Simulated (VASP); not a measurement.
# RbLaS2: cell size and functional, part 2 of 2

Which functional gives which lattice for RbLaS2? The starting structure is a measured crystal structure from the Crystallography Open Database. The first relaxation on each setting starts from this cell expanded by 3 % in volume.

VASP 6.6.1.

Results so far: PBEsol 29.72 Å³ an atom; LDA 28.72 Å³ an atom; PBE 31.12 Å³ an atom.

### Step 5. Relaxation with PBEsol + D3(BJ)

Level of this step: PBEsol with D3(BJ); plane waves and PAW (La, Rb_sv, S) (VASP).

D3 with Becke-Johnson damping keeps a finite attraction at short range. This run starts from the cell of an earlier relaxation, which isn't shown; the restart sets up the plane waves anew.

File INCAR:

```
SYSTEM = RbLaS2
PREC = Accurate
ENCUT = 450
EDIFF = 1E-06
NELM = 100
ISMEAR = 0
SIGMA = 0.03
LREAL = .FALSE.
ALGO = Normal
GGA = PS
IVDW = 12
NBANDS = 22
LASPH = .TRUE.
LORBIT = 11
LWAVE = .FALSE.
LCHARG = .FALSE.
KPAR = 8
IBRION = 2
NSW = 50
ISIF = 3
EDIFFG = -0.006
```

File POSCAR:

```
RbLaS2
1.0
    2.1070340240      3.6494899828      0.0000000000
   -2.1070340240      3.6494899828      0.0000000000
    0.0000000000     -2.4329933219      7.4118838938
La Rb S
1 1 2
Direct
    0.5000000000      0.5000000000      0.5000000000
    0.0000000000      0.0000000000      0.0000000000
    0.7656746450      0.7656746450      0.2970239351
    0.2343253550      0.2343253550      0.7029760649
```

File KPOINTS:

```
Automatic mesh
0
Gamma
6 6 6
0 0 0
```

The projector-augmented-wave data sets are La, Rb_sv and S (PBE family, release 64).

Run with:

```console
$ mpirun -np 8 vasp_std
```

The program printed:

```text
[banner, memory and clock lines left out]
running    8 mpi-ranks, on    1 nodes
[...]
[... a notice as in an earlier step ...]

 [... a notice as in an earlier step ...]

 LDA part: xc-table for (Slater+PW92), standard interpolation
 POSCAR, INCAR and KPOINTS ok, starting setup
[...]
entering main loop
       N       E                     dE             d eps       ncg     rms          rms(c)
DAV:   1     0.300157856669E+03    0.30016E+03   -0.11725E+04  1408   0.155E+03
DAV:   2     0.296770889113E+02   -0.27048E+03   -0.24998E+03  1926   0.290E+02
DAV:   3    -0.208081455810E+02   -0.50485E+02   -0.48373E+02  2074   0.162E+02
DAV:   4    -0.235597116395E+02   -0.27516E+01   -0.27404E+01  2436   0.309E+01
[...]
DAV:  13    -0.227020241715E+02   -0.74433E-04   -0.29058E-04  1928   0.998E-02    0.172E-02
DAV:  14    -0.227020283982E+02   -0.42267E-05   -0.53932E-05  2762   0.413E-02    0.999E-03
DAV:  15    -0.227020292961E+02   -0.89795E-06   -0.20952E-06  1754   0.789E-03
   1 F= -.23984423E+02 E0= -.23984423E+02  d E =-.239844E+02
[...]
reached required accuracy - stopping structural energy minimisation
```

Wall time 23 s (8 MPI ranks of AMD EPYC 7R43, shared host); peak memory 2 GiB; 2.6 min of CPU time.

Parts of OUTCAR (step 5):

```text
 Edisp (eV)   -1.28239

  Total      -0.00821    -0.00821    -0.00945    -0.00000     0.00000     0.00000
  in kB      -0.11536    -0.11536    -0.13277    -0.00000     0.00000     0.00000
  external pressure =       -0.12 kB  Pullay stress =        0.00 kB

 POSITION                                       TOTAL-FORCE (eV/Angst)
 -----------------------------------------------------------------------------------
      0.00000      2.43299      3.70594         0.000000     -0.000000      0.000000
      0.00000      0.00000      0.00000        -0.000000      0.000000      0.000000
      0.00000      4.86599      2.20151        -0.000000     -0.000000      0.000394
      0.00000      0.00000      5.21038        -0.000000      0.000000     -0.000394
 -----------------------------------------------------------------------------------
    total drift:                                0.000000      0.000000     -0.000000

  FREE ENERGIE OF THE ION-ELECTRON SYSTEM (eV)
  ---------------------------------------------------
  free  energy   TOTEN  =       -23.9844233617 eV

  energy  without entropy=      -23.9844233617  energy(sigma->0) =      -23.98442336

[... 2 parts as in an earlier step ...]

[... 2 further parts left out ...]
[key lines of the parts left out:]
E-fermi :   3.0068
```

With PBEsol + D3(BJ) the relaxed cell holds 28.497 Å³ an atom, -6.69 % against the measured cell, with a = 4.214 Å and c = 22.236 Å. That is -4.11 % from PBEsol.

### Step 6. Relaxation with r2SCAN

r2SCAN adds the kinetic-energy density, costs more than a GGA and is run with LASPH. This run starts from the cell of an earlier relaxation, which isn't shown; the restart sets up the plane waves anew.

INCAR: that of step 5 with these lines changed.

```diff
@@ -9,6 +9,5 @@
 ALGO = Normal
-GGA = PS
-IVDW = 12
+METAGGA = R2SCAN
+LASPH = .TRUE.
 NBANDS = 22
-LASPH = .TRUE.
 LORBIT = 11
```

File POSCAR:

```
RbLaS2
1.0
    2.1566407843      3.7354114121      0.0000000000
   -2.1566407843      3.7354114121      0.0000000000
    0.0000000000     -2.4902742748      7.6548031025
La Rb S
1 1 2
Direct
    0.5000000000      0.5000000000      0.5000000000
    0.0000000000      0.0000000000      0.0000000000
    0.7669718207      0.7669718207      0.3009154622
    0.2330281793      0.2330281793      0.6990845378
```

KPOINTS is that of step 5.

Run with:

```console
$ mpirun -np 8 vasp_std
```

The program printed:

```text
[banner, memory and clock lines left out]
running    8 mpi-ranks, on    1 nodes
[...]
[... a notice as in an earlier step ...]

 [... a notice as in an earlier step ...]

 LDA part: xc-table for (None), standard interpolation
 POSCAR, INCAR and KPOINTS ok, starting setup
[...]
entering main loop
       N       E                     dE             d eps       ncg     rms          rms(c)
DAV:   1     0.263657882952E+03    0.26366E+03   -0.11854E+04  1408   0.153E+03
DAV:   2    -0.178264524320E+02   -0.28148E+03   -0.26178E+03  1928   0.295E+02
DAV:   3    -0.743528297593E+02   -0.56526E+02   -0.53708E+02  2130   0.169E+02
DAV:   4    -0.777968780487E+02   -0.34440E+01   -0.34233E+01  2450   0.347E+01
[...]
DAV:  14    -0.684234658898E+02   -0.73481E-05   -0.33012E-05  2238   0.349E-02    0.140E-02
DAV:  15    -0.684234671494E+02   -0.12596E-05   -0.64447E-06  2544   0.159E-02    0.496E-03
DAV:  16    -0.684234669380E+02    0.21147E-06   -0.27075E-07  1190   0.313E-03
   1 F= -.68423467E+02 E0= -.68423467E+02  d E =-.684235E+02
[...]
reached required accuracy - stopping structural energy minimisation
```

Wall time 78 s (8 MPI ranks); peak memory 2.1 GiB; 9.2 min of CPU time.

OUTCAR, selected parts (step 6):

```text
  Total        0.0109899      0.0109899      0.0130697      0.0000000     -0.0000000      0.0000000
  in kB        0.1427654      0.1427654      0.1697842      0.0000000     -0.0000000      0.0000000
  external PRESSURE =       0.1517717 kB  Pullay stress =       0.0000000 kB

 POSITION                                       TOTAL-FORCE (eV/Angst)
 -----------------------------------------------------------------------------------
      0.00000      2.49027      3.82740         0.000000      0.000000      0.000000
      0.00000      0.00000      0.00000         0.000000      0.000000      0.000000
      0.00000      4.98055      2.30345         0.000000      0.000000     -0.001818
      0.00000      0.00000      5.35135         0.000000     -0.000000      0.001818
 -----------------------------------------------------------------------------------
    total drift:                                0.000000     -0.000000     -0.000000

  FREE ENERGIE OF THE ION-ELECTRON SYSTEM (eV)
  ---------------------------------------------------
  free  energy   TOTEN  =       -68.4234669380 eV

  energy  without entropy=      -68.4234669380  energy(sigma->0) =      -68.42346694

[... 2 parts as in an earlier step ...]

[... 2 further parts left out ...]
[key lines of the parts left out:]
E-fermi :   2.3605
```

With r2SCAN the relaxed cell holds 30.833 Å³ an atom, +0.96 % against the measured cell, with a = 4.313 Å and c = 22.964 Å. That is +3.75 % from PBEsol.

### Step 7. Relaxation with r2SCAN + rVV10

rVV10 adds a nonlocal correlation energy for dispersion. This run starts from the cell of an earlier relaxation, which isn't shown; the restart sets up the plane waves anew.

INCAR: that of step 6 with these lines changed.

```diff
@@ -10,2 +10,6 @@
 METAGGA = R2SCAN
+LUSE_VDW = .TRUE.
+IVDW_NL = 2
+BPARAM = 11.95
+CPARAM = 0.0093
 LASPH = .TRUE.
```

File POSCAR:

```
RbLaS2
1.0
    2.1477215218      3.7199627962      0.0000000000
   -2.1477215218      3.7199627962      0.0000000000
    0.0000000000     -2.4799751975      7.6051994222
La Rb S
1 1 2
Direct
    0.5000000000      0.5000000000      0.5000000000
    0.0000000000      0.0000000000      0.0000000000
    0.7664731695      0.7664731695      0.2994195086
    0.2335268305      0.2335268305      0.7005804914
```

KPOINTS is that of step 6.

Run with:

```console
$ mpirun -np 8 vasp_std
```

The program printed:

```text
[banner, memory and clock lines left out]
running    8 mpi-ranks, on    1 nodes
[...]
[... a notice as in an earlier step ...]

|                                                                             |
|               ----> ADVICE to this user running VASP <----                  |
|                                                                             |
|     You have switched on vdW-DFT.                                           |
|     This routine was written and supplied by Jiri Klimes. We recommend      |
|     that you carefully read and cite the following publications:            |
|       J. Klimes, D.R. Bowler, A. Michelides                                 |
|          J. Phys.: Cond Matt. 22 022201 (2010)                              |
|       J. Klimes, D.R. Bowler, A. Michelides                                 |
|          Phys. Rev. B. 83, 195131 (2011)                                    |
|     and references therein.                                                 |
[...]
DAV:   3    -0.676531086368E+02    0.39598E-06   -0.51031E-07  1274   0.812E-03
Total rVV10 correction in eV:      0.7642490    33.4454355
Total rVV10 correction in eV:      0.7642490    33.4454355
Total rVV10 correction in eV:      0.7642490    33.4454355
Total rVV10 correction in eV:      0.7642490    33.4454355
Total rVV10 correction in eV:      0.7642490    33.4454355
Total rVV10 correction in eV:      0.7642490    33.4454355
Total rVV10 correction in eV:      0.7642490    33.4454355
Total rVV10 correction in eV:      0.7642490    33.4454355
Total rVV10 correction in eV:      0.7642732    33.4454354
Total rVV10 correction in eV:      0.7642732    33.4454354
Total rVV10 correction in eV:      0.7642732    33.4454354
Total rVV10 correction in eV:      0.7642732    33.4454354
Total rVV10 correction in eV:      0.7642732    33.4454354
Total rVV10 correction in eV:      0.7642732    33.4454354
Total rVV10 correction in eV:      0.7642732    33.4454354
Total rVV10 correction in eV:      0.7642732    33.4454354
   2 F= -.67653109E+02 E0= -.67653109E+02  d E =-.578394E-05
[...]
trial-energy change:   -0.000006  1 .order   -0.000006   -0.000006   -0.000006
 step:   4.0000(harm= 23.5502)  dis= 0.00147  next Energy=   -67.653172 (dE=-0.696E-04)
 reached required accuracy - stopping structural energy minimisation
```

Run time: 4.2 min. Hardware: 8 MPI ranks; peak memory 3.5 GiB; 32 min of CPU time.

From OUTCAR (step 7):

```text
  Total       -0.0128401     -0.0128401     -0.0167922     -0.0000000      0.0000000      0.0000000
  in kB       -0.1693029     -0.1693029     -0.2214136     -0.0000000      0.0000000      0.0000000
  external PRESSURE =      -0.1866731 kB  Pullay stress =       0.0000000 kB

 POSITION                                       TOTAL-FORCE (eV/Angst)
 -----------------------------------------------------------------------------------
      0.00000      2.47987      3.80254        -0.000000      0.000000      0.000000
     -0.00000     -0.00000      0.00000         0.000000     -0.000000      0.000000
      0.00000      4.95975      2.27674         0.000000      0.000000     -0.005890
      0.00000      0.00000      5.32834         0.000000     -0.000000      0.005890
 -----------------------------------------------------------------------------------
    total drift:                               -0.000000     -0.000000     -0.000000

  FREE ENERGIE OF THE ION-ELECTRON SYSTEM (eV)
  ---------------------------------------------------
  free  energy   TOTEN  =       -67.6531086368 eV

  energy  without entropy=      -67.6531086368  energy(sigma->0) =      -67.65310864

[... 2 parts as in an earlier step ...]

[... 2 further parts left out ...]
[key lines of the parts left out:]
E-fermi :   2.4210
```

With r2SCAN + rVV10 the relaxed cell holds 30.378 Å³ an atom, -0.53 % against the measured cell, with a = 4.295 Å and c = 22.815 Å. That is +2.22 % from PBEsol.

### Step 8. All runs side by side

| level | volume (Å³/atom) | against the measured cell (%) | a (Å) | c (Å) | pressure left (GPa) | core minutes |
| --- | --- | --- | --- | --- | --- | --- |
| PBEsol | 29.718 | -2.69 | 4.2657 | 22.6308 | -0.01 | 25.7 |
| LDA | 28.719 | -5.96 | 4.2285 | 22.2557 | 0.0 | 22.5 |
| PBE | 31.116 | 1.88 | 4.325 | 23.0495 | 0.0 | 22.8 |
| PBEsol + D3(BJ) | 28.497 | -6.69 | 4.2141 | 22.2357 | -0.01 | 25.1 |
| r2SCAN | 30.833 | 0.96 | 4.3133 | 22.9644 | 0.02 | 65.6 |
| r2SCAN + rVV10 | 30.378 | -0.53 | 4.2953 | 22.8152 | -0.02 | 124.0 |

Core minutes are wall time times ranks, summed over the relaxations behind a row (those for a bulk modulus apart), on shared hosts.

### Step 9. What came out

```yaml
volume_pbesol: 29.72 Å³/atom
volume_lda: 28.72 Å³/atom
volume_pbe: 31.12 Å³/atom
volume_pbesol_d3_bj: 28.50 Å³/atom
volume_r2scan: 30.83 Å³/atom
volume_r2scan_rvv10: 30.38 Å³/atom
```

In words: Across 6 levels the volume of RbLaS2 spans 9.2 %, from 28.50 Å³ an atom (PBEsol + D3(BJ)) to 31.12 Å³ (PBE). Against the measured volume of the starting structure, r2SCAN + rVV10 comes nearest (-0.5 %) and PBEsol + D3(BJ) lies farthest (-6.7 %). The measured cell holds zero-point expansion and, unless it was taken cold, thermal expansion, which the runs lack, so small differences decide nothing. Adding D3(BJ) to PBEsol changes the volume by -4.1 %. Adding rVV10 to r2SCAN changes the volume by -1.5 %. All runs keep the symmetry of the start, so they can't find a distortion of lower symmetry. Further runs on this material are not shown.

[Lines on the potential files, build, host, timing and source positions are cut from VASP's logs without a mark.]

[Logs are printed without paths, hosts, clocks, repeated set-up lines and the standing remarks that a program may print on its own settings, such as how far it seeks lower states.]

[Hosts, paths, dates, database ids (printed as entryN), source tags and the programs' standing remarks are cut or masked in the printed files.]
